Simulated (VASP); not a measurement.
# NbRu (P4/mmm) in VASP: notebook, part 2 of 2

VASP 6.6.1. The steps go on from the part before.

## 3. Relaxation of cell and atoms, PBEsol+D3(BJ)

This run uses another cell than the first one, of 15.21 Å³/atom.

File INCAR:

```
  ALGO = Normal
  EDIFF = 1E-7
  EDIFFG = -0.01
  ENCUT = 600
  GGA = PS
  IBRION = 2
  ISIF = 3
  ISMEAR = -1
  IVDW = 12
  LASPH = T
  LCHARG = F
  LREAL = F
  LWAVE = F
  NELM = 60
  NSW = 80
  PREC = Accurate
  SIGMA = 0.1
```

File KPOINTS:

```
k-points
0
Gamma
  11 11 10
```

File POSCAR:

```
NbRu
1.0
    3.0000000000      0.0000000000      0.0000000000
    0.0000000000      3.0000000000      0.0000000000
    0.0000000000      0.0000000000      3.3800000000
Nb Ru
1 1
Direct
    0.0000000000      0.0000000000      0.0000000000
    0.5000000000      0.5000000000      0.5000000000
```

Potentials or basis: VASP PAW PBE potentials, release 64 (Nb_sv, Ru_pv).

Launch:

```sh
> cat potpaw_PBE.64/Nb_sv/POTCAR potpaw_PBE.64/Ru_pv/POTCAR > POTCAR
> mpirun -np 1 vasp_std > vasp.out
```

OUTCAR:

```text
EDIFF = 1E-7
   EDIFFG = -0.01
   ENCUT = 600
   GGA = PS
   IBRION = 2
   ISIF = 3
   ISMEAR = -1
   IVDW = 12
   LASPH = T
   LREAL = F
   NELM = 60
   NSW = 80
   PREC = Accurate
 IVDW          = 12

 ion  position               nearest neighbor table
   1  0.000  0.000  0.000-   2 2.71   2 2.71   2 2.71   2 2.71   2 2.71   2 2.71   2 2.71   2 2.71

   2  0.500  0.500  0.500-   1 2.71   1 2.71   1 2.71   1 2.71   1 2.71   1 2.71   1 2.71   1 2.71

  LATTYP: Found a simple tetragonal cell.
 ALAT       =     3.0000000000
 C/A-ratio  =     1.1266666667

  Lattice vectors:

 A1 = (   3.0000000000,   0.0000000000,   0.0000000000)
 A2 = (   0.0000000000,   3.0000000000,   0.0000000000)
 A3 = (   0.0000000000,   0.0000000000,   3.3800000000)

Analysis of symmetry for initial positions (statically):
=====================================================================
 Subroutine PRICEL returns:
[... 178 lines left out ...]
 E8    (eV) :    -0.9705
[... 191 lines left out ...]
--------------------------------------- Ionic step        6  -------------------------------------------

 number of electron      26.9999999 magnetization

 Free energy of the ion-electron system (eV)
  ---------------------------------------------------
  ext. energy  EPLUGINS =         0.00000000
  ---------------------------------------------------
  free energy    TOTEN  =       -21.48875844 eV

  energy without entropy =      -21.41116950  energy(sigma->0) =      -21.44996397

 E-fermi :  13.0828     XC(G=0): -13.6295

 val. band max:       13.0823273053   @ k =   0.4545   0.1818   0.4000
 cond. band min:      13.1018479279   @ k =   0.2727   0.0000   0.5000
 fundamental gap:      0.0195206227
 Fermi energy:        13.0828171872

 k-point     1 :       0.0000    0.0000    0.0000
  band No.  band energies     occupation
      1     -42.1163      2.00000
      2     -29.7997      2.00000
      3     -29.7058      2.00000
      4     -29.7058      2.00000
      5     -18.0945      2.00000
      6     -17.8930      2.00000
[... 457 lines left out ...]
      4     -29.6979      2.00000
      5     -18.1246      2.00000
      6     -18.0880      2.00000
[... 9 lines left out ...]
     16      14.6882      0.00000
     17      15.1417      0.00000

 [... further k-points ...]

------------------------ aborting loop because EDIFF is reached ----------------------------------------

 Edisp (eV)   -1.40657

 E8    (eV) :    -0.9814
[... 25 lines left out ...]
  FREE ENERGIE OF THE ION-ELECTRON SYSTEM (eV)
  ---------------------------------------------------
  free  energy   TOTEN  =       -22.8953237998 eV

  energy  without entropy=      -22.8177348632  energy(sigma->0) =      -22.85652933

 reached required accuracy - stopping structural energy minimisation
```

CONTCAR:

```text
NbRu
   1.00000000000000
     2.9944285866288292    0.0000000000000000    0.0000000000000000
     0.0000000000000000    2.9944285866288292    0.0000000000000000
     0.0000000000000000    0.0000000000000000    3.3553989673790094
  Nb              Ru
     1     1
Direct
     0.0000000000000000    0.0000000000000000    1.0000000000000000
     0.5000000000000000    0.5000000000000000    0.5000000000000000

  0.00000000E+00  0.00000000E+00  0.00000000E+00
  0.00000000E+00  0.00000000E+00  0.00000000E+00
```

Run time: 4.7 min. Hardware: 1 thread of Intel Xeon Platinum 8259CL at 2.50GHz (Skylake/Cascade Lake), shared host; peak memory 0.22 GiB.

What came out:

```
Free energy                           : -22.8953 eV
Relaxed volume                        : 15.04 Å³/atom
Relaxed cell                          : a = 2.994 Å, b = 2.994 Å, c = 3.355 Å, α = 90.00°, β = 90.00°, γ = 90.00°
Space group after relaxing (to 0.1 Å) : P4/mmm (No. 123)
Energy gained by relaxing             : 1.6 meV/atom
Ionic steps                           : 6
Pressure after relaxing               : 0.0 GPa
Band gap on the k mesh                : zero (an odd number of electrons rules out a gap without spin polarisation)
Dispersion energy per atom            : -0.703 eV
```

The path:
| step | energy change (eV) | largest force (eV/Å) | pressure (GPa) | volume (Å³) |
| --- | --- | --- | --- | --- |
| 1 | 0.0000 | 0.0000 | -2.89 | 30.42 |
| 2 | 0.0190 | 0.0000 | 8.42 | 29.23 |
| 3 | -0.0030 | 0.0000 | -0.01 | 30.09 |
| 4 | -0.0030 | 0.0000 | 0.05 | 30.09 |
| 5 | -0.0031 | 0.0000 | 0.05 | 30.09 |
| 6 | -0.0032 | 0.0000 | 0.04 | 30.09 |

Final structure:
```
CELL_PARAMETERS angstrom
2.99443 0.00000 0.00000
0.00000 2.99443 0.00000
0.00000 0.00000 3.35540
ATOMIC_POSITIONS crystal
Nb 0.00000 0.00000 0.00000
Ru 0.50000 0.50000 0.50000
```

Levels at points of the mesh, in eV from the Fermi level:
| k point | band 11 | band 12 | band 13 | band 14 | band 15 | band 16 | band 17 |
| --- | --- | --- | --- | --- | --- | --- | --- |
| (0.00, 0.00, 0.00) | -2.41 | -2.41 | -1.42 | 0.28 | 1.73 | 3.90 | 4.10 |
| (0.00, 0.00, 0.50) | -2.71 | -1.69 | -1.69 | -0.69 | 0.24 | 0.58 | 0.58 |

Caveat: the PAW data sets were made with another functional, which shifts forces and pressure a little.

## 4. Relaxation of cell and atoms, BLYP+D3(BJ)

This run uses another cell than the first one, of 15.21 Å³/atom.

File INCAR:

```
SYSTEM = NbRu
AGGAC = 1.0 ; AGGAX = 1.0
ALDAC = 0.0 ; ALDAX = 1.0
ALGO = Normal ; EDIFF = 1E-6
EDIFFG = -0.01 ; ENCUT = 600
GGA = B5 ; IBRION = 2
ISIF = 3 ; ISMEAR = -1
IVDW = 12 ; LASPH = .TRUE.
LCHARG = .FALSE. ; LREAL = .FALSE.
LWAVE = .FALSE. ; NELM = 100
NSW = 80 ; PREC = Accurate
SIGMA = 0.1 ; VDW_A1 = 0.4298
VDW_A2 = 4.2359 ; VDW_S6 = 1.0
VDW_S8 = 2.6996
```

File KPOINTS:

```
k-points
0
G
  11 11 10
  0 0 0
```

POSCAR is that of step 3.

Launch:

```sh
> cat potpaw_PBE.64/Nb_sv/POTCAR potpaw_PBE.64/Ru_pv/POTCAR > POTCAR
> mpirun -np 1 vasp_std > vasp.out
```

It took 7.5 min on 1 thread of Intel Xeon Platinum 8259CL at 2.50GHz (Skylake/Cascade Lake), shared host; peak memory 0.23 GiB.

The run converged. Its results:

* Free energy: -20.3812 eV
* Relaxed volume: 15.51 Å³/atom
* Relaxed cell: a = 3.011 Å, b = 3.011 Å, c = 3.422 Å, α = 90.00°, β = 90.00°, γ = 90.00°
* Space group after relaxing (to 0.1 Å): P4/mmm (No. 123)
* Energy gained by relaxing: 5.0 meV/atom
* Ionic steps: 10
* Pressure after relaxing: 0.0 GPa
* Band gap on the k mesh: zero (an odd number of electrons rules out a gap without spin polarisation)
* Dispersion energy per atom: -1.625 eV

The path:
| step | energy change (eV) | largest force (eV/Å) | pressure (GPa) | volume (Å³) |
| --- | --- | --- | --- | --- |
| 1 | 0.0000 | 0.0000 | 5.12 | 30.42 |
| 2 | 0.0469 | 0.0000 | -10.98 | 32.61 |
| 3 | -0.0096 | 0.0000 | -0.09 | 31.04 |
| 4 | -0.0096 | 0.0000 | -0.05 | 31.03 |
| 5 | -0.0096 | 0.0000 | 0.05 | 31.02 |
| 6 | -0.0098 | 0.0000 | 0.09 | 31.02 |
| 7 | -0.0099 | 0.0000 | 0.11 | 31.01 |
| 8 | -0.0100 | 0.0000 | 0.11 | 31.01 |
| 9 | -0.0099 | 0.0000 | -0.33 | 31.07 |
| 10 | -0.0100 | 0.0000 | -0.01 | 31.03 |

Final structure:
```
Nb Ru
1.0
     3.01126    0.00000    0.00000
     0.00000    3.01126    0.00000
     0.00000    0.00000    3.42191
Nb Ru
1 1
Cartesian
  0.0000 0.0000 3.4219
  1.5056 1.5056 1.7110
```

Levels at points of the mesh, in eV from the Fermi level:
```
           k point  band 11  band 12  band 13  band 14  band 15  band 16
(0.00, 0.00, 0.00)    -2.31    -2.31    -1.28     0.19     1.70     3.67
(0.00, 0.00, 0.50)    -2.54    -1.56    -1.56    -0.62     0.16     0.63
```

Caveat: the PAW data sets were made with another functional, which shifts forces and pressure a little.

## 5. Relaxation of cell and atoms, LDA

This run uses another cell than the first one, of 15.21 Å³/atom.

File INCAR:

```
ALGO = Normal
EDIFF = 1E-7
EDIFFG = -0.01
ENCUT = 600
GGA = CA
IBRION = 2
ISIF = 3
ISMEAR = -1
LASPH = True
LCHARG = False
LREAL = False
LWAVE = False
NELM = 60
NSW = 80
PREC = Accurate
SIGMA = 0.1
```

File KPOINTS:

```
k-points
0
Gamma
  11 11 10
```

POSCAR is that of step 4.

Potentials or basis: VASP PAW LDA potentials, release 64 (Nb_sv, Ru_pv).

Launch:

```sh
> cat potpaw_LDA.64/Nb_sv/POTCAR potpaw_LDA.64/Ru_pv/POTCAR > POTCAR
> mpirun -np 1 vasp_std > vasp.out
```

Wall time 95 s (1 thread of Intel Xeon Platinum 8259CL at 2.50GHz (Skylake/Cascade Lake), shared host); peak memory 0.2 GiB.

Results (log left out):

| Quantity | Value |
| --- | --- |
| Free energy | -22.3140 eV |
| Relaxed volume | 15.21 Å³/atom |
| Relaxed cell | a = 3.001 Å, b = 3.001 Å, c = 3.378 Å, α = 90.00°, β = 90.00°, γ = 90.00° |
| Space group after relaxing (to 0.1 Å) | P4/mmm (No. 123) |
| Energy gained by relaxing | 0.0 meV/atom |
| Ionic steps | 2 |
| Pressure after relaxing | 0.1 GPa |
| Band gap on the k mesh | zero (an odd number of electrons rules out a gap without spin polarisation) |

Stress tensor (GPa, compression positive):
```
 0.09  0.00  0.00
 0.00  0.09  0.00
 0.00  0.00 -0.03
```

Final structure:
```
Nb Ru
1.0
     3.00056    0.00000    0.00000
     0.00000    3.00056    0.00000
     0.00000    0.00000    3.37784
Nb Ru
1 1
Direct
  0.00000 0.00000 0.00000
  0.50000 0.50000 0.50000
```

Levels at points of the mesh, in eV from the Fermi level:
| k point | band 9 | band 10 | band 11 | band 12 | band 13 | band 14 | band 15 | band 16 | band 17 |
| --- | --- | --- | --- | --- | --- | --- | --- | --- | --- |
| (0.00, 0.00, 0.00) | -5.93 | -5.68 | -2.37 | -2.37 | -1.35 | 0.25 | 1.72 | 3.84 | 4.06 |
| (0.00, 0.00, 0.50) | -4.33 | -3.97 | -2.65 | -1.63 | -1.63 | -0.64 | 0.21 | 0.61 | 0.61 |

## 6. Summary

| task | level | potentials or basis | cell | cutoff (eV) | gap on the mesh (eV) | pressure (GPa) | relaxed volume (Å³/atom) |
| --- | --- | --- | --- | --- | --- | --- | --- |
| single point | BLYP+D3(BJ) | VASP PAW PBE potentials, release 64 (Nb_sv, Ru_pv) | a = 3.010, b = 3.010, c = 3.421 Å, 2 atoms | 520 | none | 0.3 | - |
| relaxation of cell and atoms | PBEsol+D3(BJ) | VASP PAW PBE potentials, release 64 (Nb_sv, Ru_pv) | relaxed from a = 3.000, b = 3.000, c = 3.380 Å, 2 atoms | 600 | none | 0.0 | 15.04 |
| relaxation of cell and atoms | BLYP+D3(BJ) | VASP PAW PBE potentials, release 64 (Nb_sv, Ru_pv) | relaxed from a = 3.000, b = 3.000, c = 3.380 Å, 2 atoms | 600 | none | 0.0 | 15.51 |
| relaxation of cell and atoms | LDA | VASP PAW LDA potentials, release 64 (Nb_sv, Ru_pv) | relaxed from a = 3.000, b = 3.000, c = 3.380 Å, 2 atoms | 600 | none | 0.1 | 15.21 |

Alike in all rows: no spin polarisation; k mesh 11 × 11 × 10; smearing fermi-dirac 0.1 eV.

Caveats: the PAW data sets were made with another functional, which shifts forces and pressure a little (at least some runs).

Total energies depend on the potentials used, so only differences within one code and one set of settings carry meaning.
